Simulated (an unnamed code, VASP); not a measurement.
# Cross-check of SnS2 between VASP and the unnamed code

Aim: how closely do two programs agree when they are given the same cell, functional and k mesh?

Calculated with the unnamed code; plane waves, with VASP 6.6.1 beside it; relaxation of cell and atoms at PBEsol.

**1. Set-up**

The structure is trigonal, space group P-3m1 (No. 164). The conventional cell has a = 3.682 Å, b = 3.682 Å, c = 5.952 Å, α = 90.00°, β = 90.00°, γ = 120.00°. Sn has 6 S at 2.54 Å nearest. Nearest to S lie 3 Sn at 2.54 Å. Farther neighbours and most contacts between anions are not listed.

**2. The unnamed code: relaxation of cell and atoms, PBEsol**

The unnamed code runs on its default PAW (the set named soft_2) files.

The relaxed volume is the usual yardstick between codes: its relative difference is about their pressure difference at one cell divided by the bulk modulus.

input.yaml reads:

```yaml
crystal:
  lattice:
    - [3.6816973044, 0.0, 0.0]
    - [-1.8408486522, 3.1884433946, 0.0]
    - [0.0, 0.0, 5.9517542901]
  atoms:
    - { symbol: Sn, position: [0.0, 0.0, 0.0] }
    - { symbol: S, position: [0.6666666667, 0.3333333333, 0.76534653] }
    - { symbol: S, position: [0.3333333333, 0.6666666667, 0.23465347] }
hamiltonian:
  xc: pbesol
  pseudopotentials: { kind: paw }
kpoints:
  mp_grid: { grid: [8, 8, 4] }
scf:
  occupations: { method: gaussian, width: 0.03 }
relax:
  f_tol: 0.01
  max_steps: 60
  cell: { stress_tol: 0.05 }
output:
  forces: true
  stress: true
```

The run is started by

```console
$ dft run input.yaml --threads 4 --pin off --max-ram 9216MiB --backend cpu --events-out ev --progress --plain --runs-dir out
```

Numbers of over 12 decimals in the logs are rounded to 6 here.

The program printed:

```text
Engine: dft, aarch64-unknown-linux-gnu
Pseudopotentials: kind: paw
Pseudopotential: Sn, paw, valence charge 14, recommended cutoff 420 eV (normal), Sn.paw
Pseudopotential: S, paw, valence charge 6, recommended cutoff 420 eV (normal), S.paw
Functional definition: PBEsol
  exchange = pbesol_x
  correlation = pbesol_c
Crystal: 3 atoms, lattice volume = 69.867 Å³
Basis set: ecut = 420 eV, 1387 PW (Γ), exchange–correlation on 50×50×80 points (8 copies of the dense FFT grid, shifted against one another)
Bands: 17, of which v1, the nominal top of the filled ones, is band 13 counted from 1 (12 counted from 0)
Symmetry: 12 space group operations
Space group: P-3m1 (ITA 164), of the structure as read, at distance tolerance 4.1e-5 Å
k-points: 35 of 256
Non-local potential: Sn, projectors of the file, l = 0: 2, l = 1: 2, l = 2: 2, l = 3: 2
Non-local potential: S, projectors of the file, l = 0: 2, l = 1: 2, l = 2: 2
PAW form: soft (Blöchl's): semilocal exchange-correlation on the pseudo side does not see the compensation charge
PAW frozen core: Sn, regenerated for the run's functional, and the local potential with it (the file was generated under x = pbe(κ = 0.804, μ = 0.219515), c = pbe(β = 0.066725))
PAW frozen core: S, regenerated for the run's functional, and the local potential with it (the file was generated under x = pbe(κ = 0.804, μ = 0.219515), c = pbe(β = 0.066725))
PAW one-centre angular grid: Sn, 590 points (default); XC on 64 Gauss nodes
PAW one-centre angular grid: S, 110 points (default); XC on 64 Gauss nodes
Initial density: superposition of atomic densities (neutral atoms: chi_scale 0, normalization atom), corrected by the library's trained network
Initial wavefunctions: pseudopotential atomic-orbital guess
Functional: x = pbesol(κ = 0.804, μ = 0.123457), c = pbesol(β = 0.046)
SCF iter   1: F=—  HF=-7720.788149 eV  |F-HF|=—  |Δ(HF+E_count)|=         —  Δρ=4.49e-3  dr2=2.08e-2  ethr=1.77e-3  ⟨swp⟩=6.4  Hψ=3572  notcnv=0
preconditioner: auto → Resta (q_TF=auto, 2.314 Å⁻¹)  ε∞=3.0  [insulator: Δε(μ)=1.359 eV  Ē_g=16.106 eV  σ=0.030 eV  W_gap=1.00  n_scr=22 (ndim 8)  ℏωp=22.7 eV  f_vac=0.042  D(μ)=0.00/eV (n_scr^D=0)  ε∞_Penn≈3.0]
SCF iter   2: F=—  HF=-7720.781285 eV  |F-HF|=—  |Δ(HF+E_count)|=   6.86e-3  Δρ=1.76e-3  dr2=2.44e-3  ethr=7.99e-5  ⟨swp⟩=2.9  Hψ=1243  notcnv=0
SCF iter   3: F=—  HF=-7720.780773 eV  |F-HF|=—  |Δ(HF+E_count)|=   5.12e-4  Δρ=4.55e-4  dr2=1.23e-4  ethr=9.37e-6  ⟨swp⟩=2.0  Hψ=1171  notcnv=0
SCF iter   4: F=—  HF=-7720.780797 eV  |F-HF|=—  |Δ(HF+E_count)|=   2.46e-5  Δρ=1.82e-4  dr2=2.34e-5  ethr=4.72e-7  ⟨swp⟩=2.1  Hψ=1055  notcnv=0
SCF iter   5: F=—  HF=-7720.780777 eV  |F-HF|=—  |Δ(HF+E_count)|=   2.03e-5  Δρ=3.21e-5  dr2=6.92e-7  ethr=9.01e-8  ⟨swp⟩=2.0  Hψ=788  notcnv=0
SCF iter   6: F=-7720.780778 eV  HF=-7720.780778 eV  |F-HF|=6.21e-8  |Δ(HF+E_count)|=   1.18e-6  Δρ=6.45e-6  dr2=4.08e-8  ethr=3.85e-10  ⟨swp⟩=5.1  Hψ=2372  notcnv=0
SCF 1 converged in 6 iterations: F = -7720.780778 eV  dr2 = 4.08e-8
  greatest PAW one-centre occupation: 0.994 electrons in one spin orbital (limit 2), on the Sn atom at site 0 (counted from 0), in its partial waves of l = 2
relax step   1: F+E_penalty+E_count = -7720.78077816 eV  Δ(F+E_penalty+E_count) = +0.000e0 eV  max|allowed force component| = 7.193e-1 eV/Å  Δτ_max = 0.0000 Å  P = +2.341 GPa  Ω = 69.867 Å³  (6 SCF iters, dr2 threshold 1.00e-7 eV, accepted)
[...]
relax step   2: F+E_penalty+E_count = -7720.68722697 eV  Δ(F+E_penalty+E_count) = +9.355e-2 eV  max|allowed force component| = 1.064e0 eV/Å  Δτ_max = 0.1939 Å  P = -1.493 GPa  Ω = 65.979 Å³  energy of the carried Pulay correction = +1.132e-3 eV  (6 SCF iters, dr2 threshold 3.00e-7 eV, rejected (line search))
[...]
relax step   3: F+E_penalty+E_count = -7720.83140316 eV  Δ(F+E_penalty+E_count) = -5.063e-2 eV  max|allowed force component| = 1.340e-2 eV/Å  Δτ_max = 0.0684 Å  P = -0.076 GPa  Ω = 69.244 Å³  energy of the carried Pulay correction = +1.770e-4 eV  (9 SCF iters, accepted)
[...]
relax step   4: F+E_penalty+E_count = -7720.83201711 eV  Δ(F+E_penalty+E_count) = -6.140e-4 eV  max|allowed force component| = 9.252e-3 eV/Å  Δτ_max = 0.0025 Å  P = -0.017 GPa  Ω = 69.325 Å³  energy of the carried Pulay correction = +1.541e-4 eV  (4 SCF iters, dr2 threshold 1.95e-7 eV, accepted)
[...]
relax step   5: F+E_penalty+E_count = -7720.83223219 eV  Δ(F+E_penalty+E_count) = -2.151e-4 eV  max|allowed force component| = 7.421e-3 eV/Å  Δτ_max = 0.0084 Å  P = +0.037 GPa  Ω = 69.650 Å³  energy of the carried Pulay correction = +6.136e-5 eV  (5 SCF iters, dr2 threshold 1.89e-8 eV, accepted)
[...]
relax step   6: F+E_penalty+E_count = -7720.83223214 eV  Δ(F+E_penalty+E_count) = +5.691e-8 eV  max|allowed force component| = 1.356e-3 eV/Å  Δτ_max = 0.0066 Å  P = +0.026 GPa  Ω = 69.948 Å³  energy of the carried Pulay correction = -2.301e-5 eV  (7 SCF iters, accepted)
[...]
relax step   7: F+E_penalty+E_count = -7720.83228174 eV  Δ(F+E_penalty+E_count) = -4.960e-5 eV  max|allowed force component| = 1.369e-3 eV/Å  Δτ_max = 0.0000 Å  P = +0.023 GPa  Ω = 69.948 Å³  stress off target by 3.04e-2 GPa  SCF on the basis re-selected at this cell (its energy is not comparable with the rows above)  (4 SCF iters)
basis re-selected at this cell: Δ(F+E_penalty+E_count) = -4.960e-5 eV, ΔP = -0.003 GPa vs the last step (what re-selecting the basis moved, of the pressure what is left beyond the Pulay correction that the steps carried, after the strain that the cell walked since its last selection, with what the two solves' SCF thresholds leave and, on support functions, any second-order correction that the steps lacked; it is no measure of the basis error at this ecutwfc). The dense FFT grid was sized anew with the basis: this SCF ran on 25×25×45 points, the steps before it on 25×25×40, so part of this shift can come from that change (see relax.cell in the input reference). [rest of the remark cut]
SCF converged after 4 iterations
Free energy (F): -7720.832282 eV
Harris-Foulkes:  -7720.832282 eV  (|F-HF|=7.28e-12)
Internal energy: -7720.832282 eV  (E = F + TS)
E sigma→0 (E₀):  -7720.832282 eV
Fermi energy:    6.679080 eV
--- Per-component energies (eV) ---
  E_band       = -130.287099
  E_kinetic    = 400.469853
  E_local      = -1678.671199  (includes V_loc(G=0)·N_el)
  E_nonlocal   = 29.116537
  E_hartree    = 881.147937
  E_xc         = -569.343836
  E_vxc        = -269.359822  (∫ρ·V_xc dr)
  E_paw        = -5239.554472  (= ΣΔE_a)
  E_vpaw       = -374.138376  (= ΣTr[D̂ρ^β])
  E_aug_tail   = 0.000003  (compensation charges beyond the density's cutoff)
  E_ewald      = -1544.405843
  E_core_change = 0.408738  (= ΣΔE_core)
  E_smearing   = -0.000000  (= −TS)
  E_closure    = 0.000000  (closes the sum)
  Σ components = -7720.832282   (vs F -7720.832282, Δ=0.00e0)
--- Forces (eV/Å), atoms counted from 1 ---
  atom   1  Sn     0.00000000    -0.00000000     0.00000000
  atom   2  S     -0.00000000     0.00000000     0.00136868
  atom   3  S      0.00000000    -0.00000000    -0.00136868
  max |Σ_I F_I| component: 6.16e-31 eV/Å
--- Stress (GPa, compression-positive) ---
        0.030371      -0.000000      -0.000000
        0.000000       0.030371      -0.000000
       -0.000000      -0.000000       0.009499
  P = ⅓ Tr σ = 0.0234 GPa (0.234 kbar)
--- Relaxed structure (6 steps of the walk, 5 accepted, 1 SCFs on fresh bases) ---
  F+E_penalty+E_count = -7720.83228174 eV   max|allowed force component| = 1.369e-3 eV/Å   (the final SCF, on the basis selected at the relaxed cell)
  cell:  # Å, volume = 69.9483 Å³
    - [3.650564, 0, 4.029161103682756e-18]
    - [-1.825282, 3.161481, -2.014580551841379e-18]
    - [6.513456947124864e-18, 0, 6.060752]
  atoms:
    - { symbol: Sn, position: [0, 0, -9.229700588274102e-19] }
    - { symbol: S, position: [0.666667, 0.333333, 0.756773] }
    - { symbol: S, position: [0.333333, 0.666667, 0.243227] }
```

Wall time 4.6 s (4 threads of Arm Neoverse V1, shared host); peak memory 0.39 GiB; 16 s of CPU time.

**3. VASP: relaxation of cell and atoms, PBEsol**

The same cell, functional, mesh and smearing now go to VASP, with its own data sets and cutoff.

Lines of VASP's logs that name or quote its potential files are left out.

INCAR reads:

```
SYSTEM = SnS2
PREC = Accurate
ENCUT = 450
EDIFF = 1E-06
NELM = 100
ISMEAR = 0
SIGMA = 0.03
LREAL = .FALSE.
ALGO = Normal
GGA = PS
NBANDS = 19
LORBIT = 11
LWAVE = .FALSE.
LCHARG = .FALSE.
KPAR = 4
IBRION = 2
NSW = 50
ISIF = 3
EDIFFG = -0.006
```

POSCAR reads:

```
SnS2
1.0
    3.6816973044      0.0000000000      0.0000000000
   -1.8408486522      3.1884433946      0.0000000000
    0.0000000000      0.0000000000      5.9517542901
Sn S
1 2
Direct
    0.0000000000      0.0000000000      0.0000000000
    0.6666666667      0.3333333333      0.7653465300
    0.3333333333      0.6666666667      0.2346534700
```

KPOINTS reads:

```
Automatic mesh
0
Gamma
8 8 4
0 0 0
```

Potentials, in the order of the species: Sn_d and S (PBE family, release 64).

The run is started by

```console
$ mpirun -np 4 vasp_std
```

The program printed:

```text
[banner, memory and clock lines left out]
running    4 mpi-ranks, on    1 nodes
 distrk:  each k-point on    1 cores,    4 groups
 distr:  one band on    1 cores,    1 groups

 POSCAR found type information on POSCAR SnS
 POSCAR found :  2 types and       3 ions
|                                                                             |
|               ----> ADVICE to this user running VASP <----                  |
|                                                                             |
|     You enforced a specific xc type in the INCAR file but a different       |
|     [... a line on the potential file left out ...]
|     I HOPE YOU KNOW WHAT YOU ARE DOING!                                     |
|                                                                             |

 LDA part: xc-table for (Slater+PW92), standard interpolation
 POSCAR, INCAR and KPOINTS ok, starting setup
 FFT: planning ... GRIDC
 FFT: planning ... GRID_SOFT
 FFT: planning ... GRID
 WAVECAR not read
 entering main loop
       N       E                     dE             d eps       ncg     rms          rms(c)
DAV:   1     0.193409486885E+03    0.19341E+03   -0.11683E+04  1372   0.145E+03
DAV:   2     0.702547896404E+01   -0.18638E+03   -0.17953E+03  1457   0.369E+02
DAV:   3    -0.139696776612E+02   -0.20995E+02   -0.20679E+02  1599   0.115E+02
DAV:   4    -0.146963419944E+02   -0.72666E+00   -0.72526E+00  1668   0.228E+01
DAV:   5    -0.147162673522E+02   -0.19925E-01   -0.19924E-01  1903   0.374E+00    0.881E+00
DAV:   6    -0.142606703944E+02    0.45560E+00   -0.85612E-01  2027   0.112E+01    0.609E+00
DAV:   7    -0.142203757966E+02    0.40295E-01   -0.30157E-01  1772   0.406E+00    0.158E+00
DAV:   8    -0.142162611941E+02    0.41146E-02   -0.33816E-02  1882   0.197E+00    0.619E-01
DAV:   9    -0.142163415918E+02   -0.80398E-04   -0.23083E-03  1577   0.380E-01    0.154E-01
DAV:  10    -0.142163444725E+02   -0.28808E-05   -0.27817E-04  1778   0.135E-01    0.693E-02
DAV:  11    -0.142163735576E+02   -0.29085E-04   -0.43554E-05  1486   0.442E-02    0.116E-02
DAV:  12    -0.142163758489E+02   -0.22912E-05   -0.25578E-06  1687   0.116E-02    0.111E-02
DAV:  13    -0.142163772398E+02   -0.13910E-05   -0.22991E-06  1243   0.109E-02    0.281E-03
DAV:  14    -0.142163772429E+02   -0.31214E-08   -0.13183E-07   939   0.269E-03
   1 F= -.14216377E+02 E0= -.14216377E+02  d E =-.142164E+02
[... from here on, the cycles between the ionic steps are left out ...]
   2 F= -.14242850E+02 E0= -.14242850E+02  d E =-.264727E-01
   3 F= -.14254890E+02 E0= -.14254890E+02  d E =-.385129E-01
  13 F= -.14268063E+02 E0= -.14268063E+02  d E =-.164121E-03
  14 F= -.14268088E+02 E0= -.14268088E+02  d E =-.252460E-04
  15 F= -.14268138E+02 E0= -.14268138E+02  d E =-.754077E-04
  16 F= -.14268126E+02 E0= -.14268126E+02  d E =-.632955E-04
  17 F= -.14268152E+02 E0= -.14268152E+02  d E =-.888078E-04
  18 F= -.14268172E+02 E0= -.14268172E+02  d E =-.197956E-04
  19 F= -.14268218E+02 E0= -.14268218E+02  d E =-.659539E-04
  20 F= -.14268266E+02 E0= -.14268266E+02  d E =-.114097E-03
  21 F= -.14268244E+02 E0= -.14268244E+02  d E =-.920811E-04
  22 F= -.14268267E+02 E0= -.14268267E+02  d E =-.230223E-04
  23 F= -.14268271E+02 E0= -.14268271E+02  d E =-.274498E-04
  24 F= -.14268295E+02 E0= -.14268295E+02  d E =-.509672E-04
 curvature:  -0.46 expect dE=-0.184E-04 dE for cont linesearch -0.545E-05
 ZBRENT: bracketing found
 ZBRENT: interpolating
 opt :   0.5657  next Energy=   -14.268272 (dE=-0.281E-04)
 bond charge predicted
       N       E                     dE             d eps       ncg     rms          rms(c)
DAV:   1    -0.142683211918E+02   -0.26684E-04   -0.57741E-04  1703   0.359E-01    0.293E-02
DAV:   2    -0.142683033997E+02    0.17792E-04   -0.44992E-05  1752   0.102E-01    0.136E-02
DAV:   3    -0.142682977752E+02    0.56245E-05   -0.15971E-05  1754   0.597E-02    0.316E-03
DAV:   4    -0.142682973240E+02    0.45113E-06   -0.99183E-07   698   0.932E-03
  25 F= -.14268297E+02 E0= -.14268297E+02  d E =-.534023E-04
 curvature:  -0.05 expect dE=-0.327E-06 dE for cont linesearch -0.434E-07
 trial: gam=-0.01010 g(F)=  0.261E-07 g(S)=  0.639E-05 ort = 0.931E-05 (trialstep = 0.390E+00)
 search vector abs. value=  0.624E-05
 reached required accuracy - stopping structural energy minimisation
```

Hardware: 4 MPI ranks of AMD EPYC 9R45 (Zen 5), shared host.

From OUTCAR (step 3):

```text
ion  position               nearest neighbor table
   1  0.000  0.000  0.000-   2 2.54   3 2.54   3 2.54   2 2.54   2 2.54   3 2.54
   2  0.667  0.333  0.765-   1 2.54   1 2.54   1 2.54
   3  0.333  0.667  0.235-   1 2.54   1 2.54   1 2.54

  LATTYP: Found a hexagonal cell.
 ALAT       =     3.6816973044
 C/A-ratio  =     1.6165789303

 Subroutine GETGRP returns: Found 12 space group operations
 (whereof 12 operations were pure point group operations)

The static configuration has the point symmetry D_3d.

 Found     35 irreducible k-points:

   k-points           NKPTS =     35   k-points in BZ     NKDIM =     35   number of bands    NBANDS=     19

   dimension x,y,z NGX =    28 NGY =   28 NGZ =   42
   dimension x,y,z NGXF=    56 NGYF=   56 NGZF=   84

   ENCUT  =  450.0 eV  33.07 Ry    5.75 a.u.   6.37  6.37 10.29*2*pi/ulx,y,z

   NELECT =      26.0000    total number of electrons

 k-points in reciprocal lattice and weights: Automatic mesh
   0.00000000  0.00000000  0.00000000       0.004
   0.12500000  0.00000000  0.00000000       0.023
   0.25000000  0.00000000  0.00000000       0.023
   0.37500000  0.00000000  0.00000000       0.023
   0.50000000  0.00000000  0.00000000       0.012
   0.12500000  0.12500000  0.00000000       0.023
   0.25000000  0.12500000  0.00000000       0.047
   0.37500000  0.12500000  0.00000000       0.047
   0.25000000  0.25000000  0.00000000       0.023
[...]
0.25000000  0.25000000  0.50000000       0.023
   0.37500000  0.25000000  0.50000000       0.023

 average (electrostatic) potential at core
       1-101.9221       2 -86.1890       3 -86.1890

 E-fermi :   4.3732

 k-point     1 :       0.0000    0.0000    0.0000
  band No.  band energies     occupation
    ...
      9       3.6451      2.00000
     10       3.6451      2.00000
     11       3.9617      2.00000
     12       3.9617      2.00000
     13       4.1099      2.00000
     14       6.1474      0.00000
     15       7.8313      0.00000
     16       9.6171      0.00000
     17       9.6171      0.00000
     18      12.8809      0.00000
    ...

 k-point     2 :       0.1250    0.0000    0.0000
  band No.  band energies     occupation
    ...
      9       2.3692      2.00000
     10       3.1414      2.00000
     11       3.3001      2.00000
     12       4.1134      2.00000
     13       4.1365      2.00000
     14       6.9250      0.00000
     15       8.5265      0.00000
     16       9.3809      0.00000
     17       9.9443      0.00000
     18      12.5368      0.00000
    ...

 k-point     3 :       0.2500    0.0000    0.0000
  band No.  band energies     occupation
    ...
      9       0.8468      2.00000
     10       2.1247      2.00000
     11       2.4508      2.00000
     12       4.0026      2.00000
     13       4.1196      2.00000
     14       6.7895      0.00000
     15       8.8524      0.00000
     16      10.4173      0.00000
     17      10.4746      0.00000
     18      11.4035      0.00000
    ...

  Total        0.0095417      0.0095417     -0.0146768      0.0000000      0.0000000      0.0000000
  in kB        0.2183851      0.2183851     -0.3359138      0.0000000      0.0000000      0.0000000
  external PRESSURE =       0.0336188 kB  Pullay stress =       0.0000000 kB

  energy-cutoff  :      450.00
  volume of cell :       70.00
      direct lattice vectors                 reciprocal lattice vectors
     3.649086389 -0.000000000  0.000000000     0.274041196  0.158217759  0.000000000
    -1.824543194  3.160201513 -0.000000000     0.000000000  0.316435517  0.000000000
    -0.000000000 -0.000000000  6.070350032    -0.000000000  0.000000000  0.164735146

 POSITION                                       TOTAL-FORCE (eV/Angst)
 -----------------------------------------------------------------------------------
      0.00000      0.00000      0.00000        -0.000000      0.000000      0.000000
      1.82454      1.05340      4.59575         0.000000      0.000000     -0.000520
     -0.00000      2.10680      1.47460        -0.000000     -0.000000      0.000520
 -----------------------------------------------------------------------------------
    total drift:                               -0.000000     -0.000000     -0.000000

  FREE ENERGIE OF THE ION-ELECTRON SYSTEM (eV)
  ---------------------------------------------------
  free  energy   TOTEN  =       -14.2682973240 eV

  energy  without entropy=      -14.2682973240  energy(sigma->0) =      -14.26829732

 reached required accuracy - stopping structural energy minimisation

 total charge
# of ion       s       p       d       tot
------------------------------------------
    1        1.021   1.057  10.149  12.227
    2        1.360   2.314   0.000   3.674
    3        1.360   2.314   0.000   3.674
--------------------------------------------------
tot          3.741   5.685  10.149  19.575

[... 3 further parts left out ...]
```

CONTCAR:

```
SnS2
   1.00000000000000
     3.6490863886994815   -0.0000000000000001    0.0000000000000000
    -1.8245431943497408    3.1602015131641648   -0.0000000000000000
    -0.0000000000000000   -0.0000000000000000    6.0703500315449777
  Sn              S
     1     2
Direct
     0.0000000000000000    0.0000000000000000    0.0000000000000000
     0.6666666667000030    0.3333333332999970    0.7570811227979989
     0.3333333332999970    0.6666666667000030    0.2429188772020009
```

**4. Side by side**

Known differences besides the PAW data sets themselves: both relaxations stop at a tolerance, which leaves soft axes loose, and VASP keeps its plane-wave basis; the cutoff is 420 eV in the unnamed code and 450 eV in VASP; the unnamed code makes its cores anew for this functional, VASP keeps those of its PBE data sets; VASP leaves aspherical gradient terms in its spheres out (LASPH is not set), the unnamed code keeps them; the unnamed code adds a Pulay correction to the stress that steers its cell, VASP none. Total energies have different zeros and are not compared.

Both answers:

```
                                         quantity  unnamed  VASP  difference
                                      volume (Å³)   69.95  70.00     -0.08 %
edge a after relaxation, in the typed setting (Å)   3.651  3.649     +0.04 %
edge c after relaxation, in the typed setting (Å)   6.061  6.070     -0.16 %
```

The walks stopped with 0.02 GPa left in the unnamed code and 0.00 GPa in VASP; each walk ends within a tolerance, so the volume difference is uncertain by about these residues over the bulk modulus, most in soft cells.

**5. Outcome**

```yaml
difference_in_edge_c_after_relaxation_in_the_typed_setting_relaxation_of_cell_and_atoms_pbesol: -0.16 %
```

**Reading.** The difference in edge c after relaxation, in the typed setting is -0.16 % (relaxation of cell and atoms, PBEsol), within the 1.2 % picked in this series as the mark of a large difference, as far as the stopping tolerances let one tell. Differences of this kind measure data sets and numerical settings, not the functional's error against experiment.

[Lines on the potential files, build, host, timing and source positions are cut from VASP's logs without a mark.]

[Logs are printed without paths, hosts, clocks, repeated set-up lines and the standing remarks that a program may print on its own settings, such as how far it seeks lower states.]

[Hosts, paths, dates, database ids (printed as entryN), source tags and the programs' standing remarks are cut or masked in the printed files.]
